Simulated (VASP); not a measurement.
# ZrHg (P4/mmm) in VASP: notebook, part 2 of 3

VASP 6.6.1.

### Step 3. Single point, r2SCAN

The input, POSCAR:

```
ZrHg
1.0
    3.1397511000      0.0000000000      0.0000000000
    0.0000000000      3.1397511000      0.0000000000
    0.0000000000      0.0000000000      4.2949741600
Zr Hg
1 1
Direct
    0.5000000000      0.5000000000      0.5000000000
    0.0000000000      0.0000000000      0.0000000000
```

The input, INCAR.step1:

```
PREC = Accurate
ENCUT = 520
ISMEAR = -1
SIGMA = 0.1
LREAL = False
LASPH = True
NELM = 100
NBANDS = 19
GGA = PE
ALGO = Normal
EDIFF = 1E-4
LWAVE = True
LCHARG = False
```

The input, INCAR.step2:

```
PREC = Accurate
ENCUT = 520
EDIFF = 1E-7
ISMEAR = -1
SIGMA = 0.1
LREAL = False
LASPH = True
NELM = 100
ALGO = Normal
ISIF = 2
LWAVE = False
LCHARG = True
METAGGA = R2SCAN
LMIXTAU = True
LELF = True
LVHAR = True
NBANDS = 19
ISTART = 1
```

The input, KPOINTS:

```
Automatic mesh
0
Gamma
  11 11 8
```

Potentials or basis: VASP PAW PBE potentials, release 64 (Zr_sv, Hg).

Launch:

```
cat potpaw_PBE.64/Zr_sv/POTCAR potpaw_PBE.64/Hg/POTCAR > POTCAR
cp INCAR.step1 INCAR
mpirun -np 1 vasp_std > vasp.out
cp INCAR.step2 INCAR
mpirun -np 1 vasp_std > vasp.out
```

OUTCAR:

```text
PREC = Accurate
   ENCUT = 520
   EDIFF = 1E-7
   ISMEAR = -1
   LREAL = False
   LASPH = True
   NELM = 100
   ISIF = 2
   METAGGA = R2SCAN
   ISTART = 1

 ion  position               nearest neighbor table
   1  0.500  0.500  0.500-   2 3.09   2 3.09   2 3.09   2 3.09   2 3.09   2 3.09   2 3.09   2 3.09

   2  0.000  0.000  0.000-   1 3.09   1 3.09   1 3.09   1 3.09   1 3.09   1 3.09   1 3.09   1 3.09

  LATTYP: Found a simple tetragonal cell.
 ALAT       =     3.1397511000
 C/A-ratio  =     1.3679345984

  Lattice vectors:

 A1 = (   3.1397511000,   0.0000000000,   0.0000000000)
 A2 = (   0.0000000000,   3.1397511000,   0.0000000000)
 A3 = (   0.0000000000,   0.0000000000,   4.2949741600)

Analysis of symmetry for initial positions (statically):
=====================================================================
 Subroutine PRICEL returns:
 Original cell was already a primitive cell.

 Routine SETGRP: Setting up the symmetry group for a
 simple tetragonal supercell.

 Subroutine GETGRP returns: Found 16 space group operations
 (whereof 16 operations were pure point group operations)
 out of a pool of 16 trial point group operations.

The static configuration has the point symmetry D_4h.

Analysis of symmetry for dynamics (positions and initial velocities):
=====================================================================
 Subroutine PRICEL returns:
 Original cell was already a primitive cell.

 Routine SETGRP: Setting up the symmetry group for a
 simple tetragonal supercell.

 Subroutine GETGRP returns: Found 16 space group operations
 (whereof 16 operations were pure point group operations)
 out of a pool of 16 trial point group operations.

The dynamic configuration has the point symmetry D_4h.

 Subroutine INISYM returns: Found 16 space group operations
 (whereof 16 operations are pure point group operations),
 and found     1 'primitive' translations

----------------------------------------------------------------------------------------

                                     Primitive cell

  volume of cell :      42.3400

  direct lattice vectors                    reciprocal lattice vectors
     3.139751100  0.000000000  0.000000000     0.318496584  0.000000000  0.000000000
     0.000000000  3.139751100  0.000000000     0.000000000  0.318496584  0.000000000
     0.000000000  0.000000000  4.294974160     0.000000000  0.000000000  0.232830272

  length of vectors
     3.139751100  3.139751100  4.294974160     0.318496584  0.318496584  0.232830272

  position of ions in fractional coordinates (direct lattice)
     0.500000000  0.500000000  0.500000000
     0.000000000  0.000000000  0.000000000

  ion indices of the primitive-cell ions
   primitive index   ion index
                 1           1
                 2           2

----------------------------------------------------------------------------------------

 KPOINTS: Automatic mesh

Automatic generation of k-mesh.
 Grid dimensions read from file:
 generate k-points for:   11   11    8

 Generating k-lattice:

  Cartesian coordinates                     Fractional coordinates (reciprocal lattice)
     0.028954235  0.000000000  0.000000000     0.090909091  0.000000000  0.000000000
     0.000000000  0.028954235  0.000000000     0.000000000  0.090909091  0.000000000
     0.000000000  0.000000000  0.029103784     0.000000000  0.000000000  0.125000000

  Length of vectors
     0.028954235  0.028954235  0.029103784

  Shift w.r.t. Gamma in fractional coordinates (k-lattice)
     0.000000000  0.000000000  0.000000000

 Subroutine IBZKPT returns following result:
 ===========================================

 Found    105 irreducible k-points:

 Following reciprocal coordinates:
            Coordinates               Weight
  0.000000  0.000000  0.000000      1.000000
  0.090909  0.000000  0.000000      4.000000
  0.181818  0.000000  0.000000      4.000000
  0.272727  0.000000  0.000000      4.000000
  0.363636  0.000000  0.000000      4.000000
  0.454545  0.000000  0.000000      4.000000
[... 16 lines left out ...]
  0.090909  0.000000  0.125000      8.000000
  0.181818  0.000000  0.125000      8.000000
 [... further k-points ...]
   k-points           NKPTS =    105   k-points in BZ     NKDIM =    105   number of bands    NBANDS=     19
   number of dos      NEDOS =    301   number of ions     NIONS =      2
   total plane-waves  NPLWV =  18432
   dimension x,y,z NGX =    24 NGY =   24 NGZ =   32
   dimension x,y,z NGXF=    48 NGYF=   48 NGZF=   64
   ions per type =               1   1
   NGX,Y,Z   is equivalent  to a cutoff of  12.71, 12.71, 12.39 a.u.
   NGXF,Y,Z  is equivalent  to a cutoff of  25.42, 25.42, 24.77 a.u.
 SYSTEM =  unknown system
   PREC   = accura    normal or accurate (medium, high low for compatibility)
   ISTART =      1    job   : 0-new  1-cont  2-samecut
   ICHARG =      0    charge: 1-file 2-atom 10-const
   ISPIN  =      1    spin polarized calculation?
   LNONCOLLINEAR =      F non collinear calculations
   LSORBIT =      F    spin-orbit coupling
   LASPH  =      T    aspherical Exc in radial PAW
   ENCUT  =  520.0 eV  38.22 Ry    6.18 a.u.   5.84  5.84  7.99*2*pi/ulx,y,z
   NELM   =    100;   NELMIN=  2; NELMDL=  0     # of ELM steps
   EDIFF  = 0.1E-06   stopping-criterion for ELM
   LREAL  =      F    real-space projection
   EDIFFG = 0.1E-05   stopping-criterion for IOM
   NSW    =      0    number of steps for IOM
   IBRION =     -1    ionic relax: 0-MD 1-quasi-New 2-CG
   NFREE  =      0    steps in history (QN), initial steepest desc. (CG)
   ISIF   =      2    stress and relaxation
   ISYM   =      2    0-nonsym 1-usesym 2-fastsym
   POTIM  = 0.5000    time-step for ionic-motion
   TEBEG  =    0.0;   TEEND  =   0.0 temperature during run
   PSTRESS=    0.0 pullay stress
   NELECT =      24.0000    total number of electrons
   NUPDOWN=      -1.0000    fix difference up-down
   EMIN   =  10.00;   EMAX   =-10.00  energy-range for DOS
   EFERMI =   0.00;   METHOD = LEGACY
   ISMEAR =    -1;   SIGMA  =   0.10  broadening in eV -4-tet -1-fermi 0-gaus
   EFERMI_NEDOS =   21; number of points for ismear=-14 and -15
   IALGO  =     38    algorithm
   IMIX   =      4    mixing-type and parameters
     AMIX     =   0.40;   BMIX     =  1.00
     AMIX_MAG =   1.60;   BMIX_MAG =  1.00
  volume/ion in A,a.u.               =      21.17       142.86
  Fermi-wavevector in a.u.,A,eV,Ry     =   1.354862  2.560317 24.975531  1.835650
  Thomas-Fermi vector in A             =   2.481998
   LORBIT       =      0    0 simple, 1 ext, 2 COOP (PROOUT), +10 PAW based schemes
   METAGGA = R2SCAN    functional components
   LHFCALC =     F    Hartree Fock is set to
   AEXX    =    0.0000 exact exchange contribution
   IVDW    =     0    specifies the selected vdW correction
   LEPSILON=     F    determine dielectric tensor
   LRPA    =     F    only Hartree local field effects (RPA)
 non-spin polarized calculation
  energy-cutoff  :      520.00
  volume of cell :       42.34
 maximum number of plane-waves:      1160
 NGX is ok and might be reduce to    24
   NGX = 11   NGY = 11   NGZ = 15

 number of electron      24.0000001 magnetization

 Free energy of the ion-electron system (eV)
  ---------------------------------------------------
  ext. energy  EPLUGINS =         0.00000000
  ---------------------------------------------------
  free energy    TOTEN  =       -72.61104002 eV

  energy without entropy =      -72.55276865  energy(sigma->0) =      -72.58190434

 E-fermi :   6.9543     XC(G=0): -12.4623

 val. band max:        6.9478830218   @ k =   0.2727   0.0909   0.5000
 cond. band min:       6.9617863054   @ k =   0.2727   0.2727   0.0000
 fundamental gap:      0.0139032836
 Fermi energy:         6.9543015402

 k-point     1 :       0.0000    0.0000    0.0000
  band No.  band energies     occupation
      1     -43.7778      2.00000
      2     -21.2558      2.00000
      3     -20.7212      2.00000
      4     -20.7212      2.00000
      5      -2.2583      2.00000
      6      -1.6831      2.00000
[... 11 lines left out ...]
     18      15.3217      0.00000
     19      15.5384      0.00000
[... 485 lines left out ...]
 k-point    24 :       0.1818    0.0000    0.1250
  band No.  band energies     occupation
      1     -43.7586      2.00000
      2     -21.2414      2.00000
      3     -20.9226      2.00000
      4     -20.7049      2.00000
      5      -1.7363      2.00000
      6      -1.2359      2.00000
[... 11 lines left out ...]
     18      17.1201      0.00000
     19      17.1532      0.00000

 [... further k-points ...]

------------------------ aborting loop because EDIFF is reached ----------------------------------------

  FORCE on cell =-STRESS in cart. coord.  units (eV):
  Direction    XX          YY          ZZ          XY          YZ          ZX
  --------------------------------------------------------------------------------------
  -------------------------------------------------------------------------------------
  Total        0.1140606      0.1140606     -0.0049155      0.0000000      0.0000000      0.0000000
  in kB        4.3161366      4.3161366     -0.1860047      0.0000000      0.0000000      0.0000000
  external PRESSURE =       2.8154228 kB  Pullay stress =       0.0000000 kB

 VOLUME and BASIS-vectors are now :
 -----------------------------------------------------------------------------
  energy-cutoff  :      520.00
  volume of cell :       42.34
      direct lattice vectors                 reciprocal lattice vectors
     3.139751100  0.000000000  0.000000000     0.318496584  0.000000000  0.000000000
     0.000000000  3.139751100  0.000000000     0.000000000  0.318496584  0.000000000
     0.000000000  0.000000000  4.294974160     0.000000000  0.000000000  0.232830272

 POSITION                                       TOTAL-FORCE (eV/Angst)
 -----------------------------------------------------------------------------------
      1.56988      1.56988      2.14749         0.000000      0.000000      0.000000
      0.00000      0.00000      0.00000         0.000000      0.000000      0.000000
 -----------------------------------------------------------------------------------
    total drift:                                0.000000      0.000000     -0.000000

  FREE ENERGIE OF THE ION-ELECTRON SYSTEM (eV)
  ---------------------------------------------------
  free  energy   TOTEN  =       -72.6110400235 eV

  energy  without entropy=      -72.5527686549  energy(sigma->0) =      -72.58190434
```

OUTCAR.step1:

```text
PREC = Accurate
   ENCUT = 520
   ISMEAR = -1
   LREAL = False
   LASPH = True
[... 751 lines left out ...]
      1.56988      1.56988      2.14749         0.000000      0.000000      0.000000
      0.00000      0.00000      0.00000         0.000000      0.000000      0.000000
 -----------------------------------------------------------------------------------
    total drift:                                0.000000      0.000000     -0.000000

  FREE ENERGIE OF THE ION-ELECTRON SYSTEM (eV)
  ---------------------------------------------------
  free  energy   TOTEN  =        -9.0947964678 eV

  energy  without entropy=       -9.0318978000  energy(sigma->0) =       -9.06334713
```

OSZICAR.step1:

```text
N       E                     dE             d eps       ncg     rms          rms(c)
DAV:   1     0.203910742804E+03    0.20391E+03   -0.13174E+04  4070   0.126E+03
DAV:   2     0.233032824959E+00   -0.20368E+03   -0.19838E+03  4378   0.357E+02
DAV:   3    -0.945063919334E+01   -0.96837E+01   -0.95672E+01  6532   0.676E+01
DAV:   4    -0.970038822331E+01   -0.24975E+00   -0.24840E+00  4913   0.759E+00
DAV:   5    -0.970411882989E+01   -0.37306E-02   -0.37300E-02  5111   0.853E-01    0.106E+01
DAV:   6    -0.918090211657E+01    0.52322E+00   -0.10210E+00  4463   0.998E+00    0.553E+00
DAV:   7    -0.909727688897E+01    0.83625E-01   -0.24761E-01  4558   0.358E+00    0.181E+00
DAV:   8    -0.909482347392E+01    0.24534E-02   -0.15466E-02  5206   0.813E-01    0.789E-01
DAV:   9    -0.909480208010E+01    0.21394E-04   -0.23416E-03  4656   0.492E-01    0.768E-02
DAV:  10    -0.909479646776E+01    0.56123E-05   -0.13665E-04  3025   0.792E-02
   1 F= -.90947965E+01 E0= -.90633471E+01  d E =-.628987E-01
```

Wall time 75 s (1 thread of Intel Xeon 6975P-C (Granite Rapids), shared host); peak memory 0.22 GiB.

What came out:

```yaml
Free_energy: -72.6110 eV
Pressure: 0.3 GPa
Band_gap_on_the_k_mesh: zero (band 12 reaches 7.78 eV, above the bottom of band 13 at 6.42 eV)
```

Stress tensor (GPa, compression positive):
```
 0.43  0.00  0.00
 0.00  0.43  0.00
 0.00  0.00 -0.02
```

Caveat: the PAW data sets were made with another functional, which shifts forces and pressure a little; spin-orbit coupling is left out, which moves the levels of the heavy elements.

(Part 2 of 3 ends here.)
